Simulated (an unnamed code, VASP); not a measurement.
# TiNi in two plane-wave programs

Wanted: the spread between two codes on one cell, functional and k mesh. The two relaxations start from unlike cells of this crystal (the structure described is the unnamed code's start), so only their ends are compared.

Calculated with the unnamed code; plane waves, with VASP 6.6.1 beside it; BLYP.

### 1. Starting point

The structure is cubic, space group Pm-3m (No. 221). The conventional cell has a = 2.988 Å, b = 2.988 Å, c = 2.988 Å, α = 90.00°, β = 90.00°, γ = 90.00°. Nearest to Ti lie 8 Ni at 2.59 Å. Nearest to Ni lie 8 Ti at 2.59 Å. Farther neighbours are not listed.

### 2. VASP: relaxation of cell and atoms, BLYP

The relaxed volume is the usual yardstick between codes: in a stiff, nearly cubic crystal its relative difference is about their pressure difference at one cell divided by the bulk modulus.

Lines of VASP's logs that name or quote its potential files are left out.

File INCAR:

```
SYSTEM = TiNi
PREC = Accurate
ENCUT = 600
EDIFF = 1E-07
NELM = 120
ISMEAR = 0
SIGMA = 0.1
LREAL = .FALSE.
ALGO = Normal
GGA = B5
ALDAX = 1
AGGAX = 1
AGGAC = 1
ALDAC = 0
NBANDS = 17
LASPH = .TRUE.
LORBIT = 11
LWAVE = .FALSE.
LCHARG = .FALSE.
ISIF = 3
IBRION = 2
NSW = 80
EDIFFG = -0.005
GGA_COMPAT = .FALSE.
NELMIN = 4
```

File POSCAR:

```
TiNi
1.0
    3.0459957787      0.0000000000      0.0000000000
    0.0000000000      3.0459957787      0.0000000000
    0.0000000000      0.0000000000      3.0459957787
Ti Ni
1 1
Direct
    0.5000000000      0.5000000000      0.5000000000
    0.0000000000      0.0000000000      0.0000000000
```

File KPOINTS:

```
Automatic mesh
0
Gamma
12 12 12
0 0 0
```

PAW data sets: Ti_sv and Ni (PBE family, release 64).

On the command line:

```console
$ mpirun -np 1 vasp_std
```

Numbers of over 12 decimals in the logs are rounded to 6 here.

The log of the run:

```text
[banner, memory and clock lines left out]
running    1 mpi-ranks, on    1 nodes
 distrk:  each k-point on    1 cores,    1 groups
 distr:  one band on    1 cores,    1 groups

 POSCAR found type information on POSCAR TiNi
 POSCAR found :  2 types and       2 ions
|                                                                             |
|               ----> ADVICE to this user running VASP <----                  |
|                                                                             |
|     You enforced a specific xc type in the INCAR file but a different       |
|     [... a line on the potential file left out ...]
|     I HOPE YOU KNOW WHAT YOU ARE DOING!                                     |
|                                                                             |

 LDA part: xc-table for (Slater(with rela. corr.)+VWN5), standard interpolation
 POSCAR, INCAR and KPOINTS ok, starting setup
 FFT: planning ... GRIDC
 FFT: planning ... GRID_SOFT
 FFT: planning ... GRID
 WAVECAR not read
 entering main loop
       N       E                     dE             d eps       ncg     rms          rms(c)
DAV:   1     0.182344280963E+03    0.18234E+03   -0.12204E+04  2872   0.186E+03
DAV:   2     0.524340666588E+00   -0.18182E+03   -0.17795E+03  2943   0.392E+02
DAV:   3    -0.137109871619E+02   -0.14235E+02   -0.14051E+02  4513   0.106E+02
DAV:   4    -0.143197996442E+02   -0.60881E+00   -0.60120E+00  3550   0.177E+01
DAV:   5    -0.143406378644E+02   -0.20838E-01   -0.20833E-01  3832   0.311E+00    0.115E+01
DAV:   6    -0.122212859308E+02    0.21194E+01   -0.10023E+01  3178   0.442E+01    0.327E+00
DAV:   7    -0.130817246686E+02   -0.86044E+00   -0.56809E+00  3657   0.277E+01    0.134E+01
DAV:   8    -0.121446180878E+02    0.93711E+00   -0.45099E+00  3604   0.226E+01    0.176E+00
DAV:   9    -0.121569146137E+02   -0.12297E-01   -0.76531E-02  3370   0.283E+00    0.137E+00
DAV:  10    -0.121433470833E+02    0.13568E-01   -0.33186E-02  3992   0.233E+00    0.375E-01
DAV:  11    -0.121426897795E+02    0.65730E-03   -0.19381E-03  4263   0.439E-01    0.162E-01
DAV:  12    -0.121425188198E+02    0.17096E-03   -0.63406E-04  4353   0.256E-01    0.195E-02
DAV:  13    -0.121425243667E+02   -0.55469E-05   -0.21052E-05  2966   0.480E-02    0.213E-02
DAV:  14    -0.121425219004E+02    0.24663E-05   -0.63490E-06  4092   0.321E-02    0.534E-03
DAV:  15    -0.121425209910E+02    0.90940E-06   -0.10822E-06  4126   0.102E-02    0.102E-03
DAV:  16    -0.121425211035E+02   -0.11246E-06   -0.41442E-08  1554   0.227E-03    0.287E-04
DAV:  17    -0.121425211676E+02   -0.64138E-07   -0.60587E-09  1474   0.862E-04
   1 F= -.12142521E+02 E0= -.12133231E+02  d E =-.121425E+02
 curvature:   0.00 expect dE= 0.000E+00 dE for cont linesearch  0.000E+00
 trial: gam= 0.00000 g(F)=  0.000E+00 g(S)=  0.731E-05 ort = 0.000E+00 (trialstep = 0.100E+01)
 search vector abs. value=  0.731E-05
 bond charge predicted
       N       E                     dE             d eps       ncg     rms          rms(c)
DAV:   1    -0.121427410641E+02   -0.21996E-03   -0.35044E-03  3222   0.841E-01    0.139E-01
DAV:   2    -0.121432392099E+02   -0.49815E-03   -0.50196E-03  3156   0.987E-01    0.292E-01
DAV:   3    -0.121425333609E+02    0.70585E-03   -0.31750E-03  3623   0.773E-01    0.438E-02
DAV:   4    -0.121425186205E+02    0.14740E-04   -0.63383E-05  3986   0.846E-02    0.155E-02
DAV:   5    -0.121425187412E+02   -0.12068E-06   -0.93371E-06  3991   0.175E-02    0.984E-03
DAV:   6    -0.121425195702E+02   -0.82896E-06   -0.25015E-06  4345   0.114E-02    0.352E-03
DAV:   7    -0.121425195738E+02   -0.35798E-08   -0.87652E-07  4001   0.615E-03
   2 F= -.12142520E+02 E0= -.12133237E+02  d E =0.159384E-05
 trial-energy change:    0.000002  1 .order   -0.000002   -0.000007    0.000004
 step:   0.6497(harm=  0.6497)  dis= 0.00000  next Energy=   -12.142524 (dE=-0.237E-05)
 reached required accuracy - stopping structural energy minimisation
```

Hardware: 1 MPI rank of Intel Xeon Gold 6455B (Sapphire Rapids), shared host.

Parts of OUTCAR (step 2):

```text
ion  position               nearest neighbor table
   1  0.500  0.500  0.500-   2 2.64   2 2.64   2 2.64   2 2.64   2 2.64   2 2.64   2 2.64   2 2.64

  LATTYP: Found a simple cubic cell.
 ALAT       =     3.0459957787

 Subroutine GETGRP returns: Found 48 space group operations
 (whereof 48 operations were pure point group operations)

The static configuration has the point symmetry O_h .

 Found     84 irreducible k-points:

   k-points           NKPTS =     84   k-points in BZ     NKDIM =     84   number of bands    NBANDS=     17

   dimension x,y,z NGX =    24 NGY =   24 NGZ =   24
   dimension x,y,z NGXF=    48 NGYF=   48 NGZF=   48

   ENCUT  =  600.0 eV  44.10 Ry    6.64 a.u.   6.08  6.08  6.08*2*pi/ulx,y,z

   NELECT =      22.0000    total number of electrons

 k-points in reciprocal lattice and weights: Automatic mesh
   0.00000000  0.00000000  0.00000000       0.001
   0.08333333  0.00000000  0.00000000       0.003
   0.16666667  0.00000000  0.00000000       0.003
   0.25000000  0.00000000  0.00000000       0.003
   0.33333333  0.00000000  0.00000000       0.003
   0.41666667  0.00000000  0.00000000       0.003
   0.50000000  0.00000000  0.00000000       0.002
   0.08333333  0.08333333  0.00000000       0.007
   0.16666667  0.08333333  0.00000000       0.014
[...]
0.50000000  0.50000000  0.41666667       0.003
   0.50000000  0.50000000  0.50000000       0.001

 average (electrostatic) potential at core
       1 -71.9077       2 -82.2202

 E-fermi :   9.3931

 k-point     1 :       0.0000    0.0000    0.0000
  band No.  band energies     occupation
    ...
      6       5.8057      2.00000
      7       5.8057      2.00000
      8       7.4873      2.00000
      9       7.4873      2.00000
     10       7.4873      2.00000
     11       9.7830      0.00000
     12       9.7830      0.00000
     13      11.6901      0.00000
     14      11.6901      0.00000
     15      11.6901      0.00000
    ...

 k-point     2 :       0.0833    0.0000    0.0000
  band No.  band energies     occupation
    ...
      6       5.8557      2.00000
      7       5.8566      2.00000
      8       7.4791      2.00000
      9       7.4791      2.00000
     10       7.5051      2.00000
     11       9.7326      0.00000
     12       9.8041      0.00000
     13      11.5319      0.00000
     14      11.5319      0.00000
     15      11.6693      0.00000
    ...

 k-point     3 :       0.1667    0.0000    0.0000
  band No.  band energies     occupation
    ...
      6       5.9908      2.00000
      7       6.0006      2.00000
      8       7.4580      2.00000
      9       7.4580      2.00000
     10       7.5546      2.00000
     11       9.5862      0.00632
     12       9.8403      0.00000
     13      11.1453      0.00000
     14      11.1453      0.00000
     15      11.6113      0.00000
    ...

  Total        0.0054164      0.0054164      0.0054164      0.0000000      0.0000000     -0.0000000
  in kB        0.3072929      0.3072929      0.3072929      0.0000000      0.0000000     -0.0000000
  external PRESSURE =       0.3072929 kB  Pullay stress =       0.0000000 kB

  energy-cutoff  :      600.00
  volume of cell :       28.24
      direct lattice vectors                 reciprocal lattice vectors
     3.045257559  0.000000000  0.000000000     0.328379449  0.000000000 -0.000000000
    -0.000000000  3.045257559  0.000000000    -0.000000000  0.328379449  0.000000000
     0.000000000  0.000000000  3.045257559    -0.000000000 -0.000000000  0.328379449

 POSITION                                       TOTAL-FORCE (eV/Angst)
 -----------------------------------------------------------------------------------
      1.52263      1.52263      1.52263        -0.000000      0.000000      0.000000
      0.00000      0.00000      0.00000         0.000000      0.000000      0.000000
 -----------------------------------------------------------------------------------
    total drift:                                0.000000      0.000000     -0.000000

  FREE ENERGIE OF THE ION-ELECTRON SYSTEM (eV)
  ---------------------------------------------------
  free  energy   TOTEN  =       -12.1425195738 eV

  energy  without entropy=      -12.1239543469  energy(sigma->0) =      -12.13323696

 reached required accuracy - stopping structural energy minimisation

 total charge
# of ion       s       p       d       tot
------------------------------------------
    1        2.228   6.138   1.875  10.241
    2        0.569   0.429   8.356   9.355
--------------------------------------------------
tot          2.797   6.567  10.231  19.596

[... 3 further parts left out ...]
```

CONTCAR:

```
TiNi
   1.00000000000000
     3.0452575592131681    0.0000000000000000    0.0000000000000000
    -0.0000000000000000    3.0452575592131681    0.0000000000000000
     0.0000000000000000    0.0000000000000000    3.0452575592131681
  Ti              Ni
     1     1
Direct
     0.5000000000000000    0.5000000000000000    0.5000000000000000
     0.0000000000000000    0.0000000000000000    0.0000000000000000
```

This run has no spin polarisation, so a moment on Ni, if there is one, isn't seen. The run keeps the 48 symmetry operations of its start, so it cannot find a distortion of lower symmetry.

### 3. The unnamed code: relaxation of cell and atoms, BLYP

The unnamed code runs on its default PAW (the set named soft_2) files.

Its own start cell and the same functional (in two slightly different forms), mesh and smearing now go to the unnamed code, which takes its cutoff from its data sets.

File input.yaml:

```yaml
crystal:
  lattice:
    - [2.98806613, 0.0, 0.0]
    - [0.0, 2.98806613, 0.0]
    - [0.0, 0.0, 2.98806613]
  atoms:
    - { symbol: Ti, position: [0.5, 0.5, 0.5] }
    - { symbol: Ni, position: [0.0, 0.0, 0.0] }
kpoints:
  mp_grid: { grid: [12, 12, 12] }
hamiltonian:
  xc: blyp
scf:
  occupations: { method: gaussian, width: 0.1 }
output:
  forces: true
  stress: true
  eigenvalues: true
relax:
  adjacent_minimum: "off"
  f_tol: 0.005
  max_steps: 60
  cell: { stress_tol: 0.03 }
```

On the command line:

```console
$ dft run input.yaml --threads 4 --pin off --max-ram 8192MiB --backend cpu --events-out ev --progress --plain --runs-dir out
```

The log of the run:

```text
Engine: dft, aarch64-unknown-linux-gnu
Pseudopotentials: kind: paw
Pseudopotential: Ti, paw, valence charge 12, recommended cutoff 420 eV (normal), Ti.paw
Pseudopotential: Ni, paw, valence charge 18, recommended cutoff 420 eV (normal), Ni.paw
Functional definition: BLYP
  parameter beta = 0.0042
  parameter a = 0.04918
  parameter b = 0.132
  parameter c = 0.2533
  parameter d = 0.349
  exchange = b88_x(beta = beta)
  correlation = lyp_c(a = a, b = b, c = c, d = d)
Crystal: 2 atoms, lattice volume = 26.679 Å³
Basis set: ecut = 420 eV, 485 PW (Γ), exchange–correlation on 40×40×40 points (8 copies of the dense FFT grid, shifted against one another)
Bands: 19, of which v1, the nominal top of the filled ones, is band 15 counted from 1 (14 counted from 0)
Symmetry: 48 space group operations
Space group: Pm-3m (ITA 221), of the structure as read, at distance tolerance 3.0e-5 Å
k-points: 84 of 1728
Non-local potential: Ti, projectors of the file, l = 0: 3, l = 1: 2, l = 2: 3, l = 3: 1
Non-local potential: Ni, projectors of the file, l = 0: 3, l = 1: 2, l = 2: 3, l = 3: 1
PAW form: soft (Blöchl's): semilocal exchange-correlation on the pseudo side does not see the compensation charge
PAW frozen core: Ti, regenerated for the run's functional, and the local potential with it (the file was generated under x = pbe(κ = 0.804, μ = 0.219515), c = pbe(β = 0.066725))
PAW frozen core: Ni, regenerated for the run's functional, and the local potential with it (the file was generated under x = pbe(κ = 0.804, μ = 0.219515), c = pbe(β = 0.066725))
PAW one-centre angular grid: Ti, 590 points (default); XC on 64 Gauss nodes
PAW one-centre angular grid: Ni, 590 points (default); XC on 64 Gauss nodes
Initial density: superposition of atomic densities (neutral atoms: chi_scale 0, normalization atom), corrected by the library's trained network
Initial wavefunctions: pseudopotential atomic-orbital guess
Functional: x = b88, c = lyp
SCF iter   1: F=—  HF=-8354.921919 eV  |F-HF|=—  |Δ(HF+E_count)|=         —  Δρ=2.32e-2  dr2=1.12e-1  ethr=1.77e-3  ⟨swp⟩=3.6  Hψ=6044  notcnv=0
preconditioner: auto → none  [metal: Δε(μ)=0.007 eV  Ē_g=4.000 eV  σ=0.100 eV  W_gap=0.04  n_scr=6 (ndim 8)  ℏωp=26.9 eV  f_vac=0.000  D(μ)=3.57/eV (n_scr^D=56)  sad-step TF]
SCF iter   2: F=—  HF=-8354.908502 eV  |F-HF|=—  |Δ(HF+E_count)|=   1.34e-2  Δρ=9.47e-3  dr2=2.29e-2  ethr=3.74e-4  ⟨swp⟩=2.0  Hψ=2564  notcnv=0  defer=1
SCF iter   3: F=—  HF=-8354.905416 eV  |F-HF|=—  |Δ(HF+E_count)|=   3.09e-3  Δρ=2.36e-3  dr2=1.16e-3  ethr=7.64e-5  ⟨swp⟩=2.8  Hψ=2649  notcnv=0  defer=1
SCF iter   4: F=—  HF=-8354.905369 eV  |F-HF|=—  |Δ(HF+E_count)|=   4.75e-5  Δρ=3.76e-4  dr2=1.67e-5  ethr=3.88e-6  ⟨swp⟩=2.0  Hψ=2170  notcnv=0  defer=1
SCF iter   5: F=—  HF=-8354.905436 eV  |F-HF|=—  |Δ(HF+E_count)|=   6.69e-5  Δρ=1.41e-4  dr2=3.25e-6  ethr=5.56e-8  ⟨swp⟩=2.0  Hψ=2590  notcnv=0  defer=1
SCF iter   6: F=—  HF=-8354.905435 eV  |F-HF|=—  |Δ(HF+E_count)|=   7.61e-7  Δρ=3.15e-5  dr2=1.90e-7  ethr=1.08e-8  ⟨swp⟩=2.0  Hψ=2527  notcnv=0  defer=1
SCF iter   7: F=-8354.905435 eV  HF=-8354.905435 eV  |F-HF|=1.51e-9  |Δ(HF+E_count)|=   9.15e-9  Δρ=3.47e-6  dr2=1.90e-9  ethr=3.33e-10  ⟨swp⟩=4.8  Hψ=5963  notcnv=0
SCF 1 converged in 7 iterations: F = -8354.905435 eV  dr2 = 1.90e-9
  greatest PAW one-centre occupation: 1.001 electrons in one spin orbital (limit 2), on the Ni atom at site 1 (counted from 0), in its partial waves of l = 1
relax step   1: F+E_penalty+E_count = -8354.90543488 eV  Δ(F+E_penalty+E_count) = +0.000e0 eV  max|allowed force component| = 3.721e-29 eV/Å  Δτ_max = 0.0000 Å  P = +9.264 GPa  Ω = 26.679 Å³  (7 SCF iters, dr2 threshold 1.00e-7 eV, accepted)
[...]
relax step   5: F+E_penalty+E_count = -8354.94815310 eV  Δ(F+E_penalty+E_count) = -7.628e-4 eV  max|allowed force component| = 1.052e-30 eV/Å  Δτ_max = 0.0000 Å  P = +0.056 GPa  Ω = 28.222 Å³  stress off target by 5.64e-2 GPa  SCF on the basis re-selected at this cell (its energy is not comparable with the rows above)  (6 SCF iters)
[...]
relax step   6: F+E_penalty+E_count = -8354.94815145 eV  Δ(F+E_penalty+E_count) = +1.641e-6 eV  max|allowed force component| = 5.949e-30 eV/Å  Δτ_max = 0.0000 Å  P = +0.001 GPa  Ω = 28.233 Å³  energy of the carried Pulay correction = -3.573e-6 eV  (6 SCF iters, dr2 threshold 7.95e-9 eV, accepted)
[...]
relax step   7: F+E_penalty+E_count = -8354.94815305 eV  Δ(F+E_penalty+E_count) = -1.590e-6 eV  max|allowed force component| = 3.155e-30 eV/Å  Δτ_max = 0.0000 Å  P = +0.001 GPa  Ω = 28.233 Å³  stress off target by 7.83e-4 GPa  SCF on the basis re-selected at this cell (its energy is not comparable with the rows above)  (7 SCF iters)
basis re-selected at this cell: Δ(F+E_penalty+E_count) = -1.590e-6 eV, ΔP = +0.000 GPa vs the last step (what re-selecting the basis moved, of the pressure what is left beyond the Pulay correction that the steps carried, after the strain that the cell walked since its last selection, with what the two solves' SCF thresholds leave and, on support functions, any second-order correction that the steps lacked; it is no m [...]
SCF converged after 7 iterations
Free energy (F): -8354.948153 eV
Harris-Foulkes:  -8354.948153 eV  (|F-HF|=0.00e0)
Internal energy: -8354.929840 eV  (E = F + TS)
E sigma→0 (E₀):  -8354.938996 eV
Entropy (-TS):   -0.018313 eV (-9.157 meV/atom)
Fermi energy:    15.867849 eV
--- Per-component energies (eV) ---
  E_band       = -461.385438
  E_kinetic    = 555.942329
  E_local      = -4694.336626  (includes V_loc(G=0)·N_el)
  E_nonlocal   = 637.185650
  E_hartree    = 1980.225766
  E_xc         = -179.142545
  E_vxc        = -227.085061  (∫ρ·V_xc dr)
  E_paw        = -2695.987005  (= ΣΔE_a)
  E_vpaw       = -693.543866  (= ΣTr[D̂ρ^β])
  E_aug_tail   = 0.000608  (compensation charges beyond the density's cutoff)
  E_ewald      = -3958.838787
  E_core_change = 0.020771  (= ΣΔE_core)
  E_smearing   = -0.018313  (= −TS)
  E_closure    = 0.000000  (closes the sum)
  Σ components = -8354.948153   (vs F -8354.948153, Δ=0.00e0)
--- Forces (eV/Å), atoms counted from 1 ---
  atom   1  Ti     0.00000000     0.00000000     0.00000000
  atom   2  Ni     0.00000000     0.00000000     0.00000000
  max |Σ_I F_I| component: 6.31e-30 eV/Å
--- Stress (GPa, compression-positive) ---
        0.000783      -0.000000      -0.000000
       -0.000000       0.000783      -0.000000
       -0.000000      -0.000000       0.000783
  P = ⅓ Tr σ = 0.0008 GPa (0.008 kbar)
--- Band table (eV; the first three rows and the last of 84) ---
  k-point 0: bands = [... 11 lower, 13.9685, 13.9685, 13.9685, 16.2698, 16.2698, 18.1785, 18.1785, 18.1785]
  k-point 1: bands = [... 11 lower, 13.9602, 13.9602, 13.9865, 16.2188, 16.2908, 18.0181, 18.0181, 18.1574]
  k-point 2: bands = [... 11 lower, 13.9389, 13.9389, 14.0367, 16.0707, 16.3260, 17.6272, 17.6272, 18.0987]
  k-point 83: bands = [... 11 lower, 13.8864, 13.8864, 13.8864, 14.6549, 14.6549, 18.6700, 18.6700, 21.4477]
--- Relaxed structure (5 steps of the walk, 5 accepted, 2 SCFs on fresh bases) ---
  F+E_penalty+E_count = -8354.94815305 eV   max|allowed force component| = 3.155e-30 eV/Å   (the final SCF, on the basis selected at the relaxed cell)
  cell:  # Å, volume = 28.2329 Å³
    - [3.044984, 0, 0]
    - [0, 3.044984, 0]
    - [0, 0, 3.044984]
  atoms:
    - { symbol: Ti, position: [0.5, 0.5, 0.5] }
    - { symbol: Ni, position: [0, 0, 0] }
```

It took 9.4 s on 4 threads of Arm Neoverse N1, shared host; peak memory 0.37 GiB.

### 4. Comparison

Known differences besides the potentials themselves: the data sets hold 30 valence electrons in the unnamed code (on its default PAW (the set named soft_2) files) and 22 in VASP; the cutoff is 420 eV in the unnamed code and 600 eV in VASP; the unnamed code makes its cores anew for this functional, VASP keeps those of its PBE data sets; VASP's log shows a relativistic correction to its local exchange, the unnamed code's none; the unnamed code adds a Pulay correction to the stress that steers its cell, VASP none. Total energies have different zeros and are not compared.

Compared:

```csv
quantity,unnamed code,VASP,difference
volume (Å³),28.23,28.24,-0.03 %
"edge a after relaxation, in the typed setting (Å)",3.045,3.045,-0.01 %
```

### 5. Summary of results

| Item | Value |
| --- | --- |
| difference in volume (relaxation of cell and atoms, BLYP) | -0.027 % |

The difference in volume is -0.027 % (relaxation of cell and atoms, BLYP), within the 1.2 % picked in this series as the mark of a large difference, as far as the stopping tolerances let one tell. The data sets hold unlike numbers of valence electrons (30 in the unnamed code and 22 in VASP), so part of the differences may come from the potentials. How closely two codes agree says nothing of how well the functional describes the real material.

[Lines on the potential files, build, host, timing and source positions are cut from VASP's logs without a mark.]

[Logs are printed without paths, hosts, clocks, repeated set-up lines and the standing remarks that a program may print on its own settings, such as how far it seeks lower states.]

[Hosts, paths, dates, database ids (printed as entryN), source tags and the programs' standing remarks are cut or masked in the printed files.]

[VASP runs that did not converge can be left out without a line of their own.]
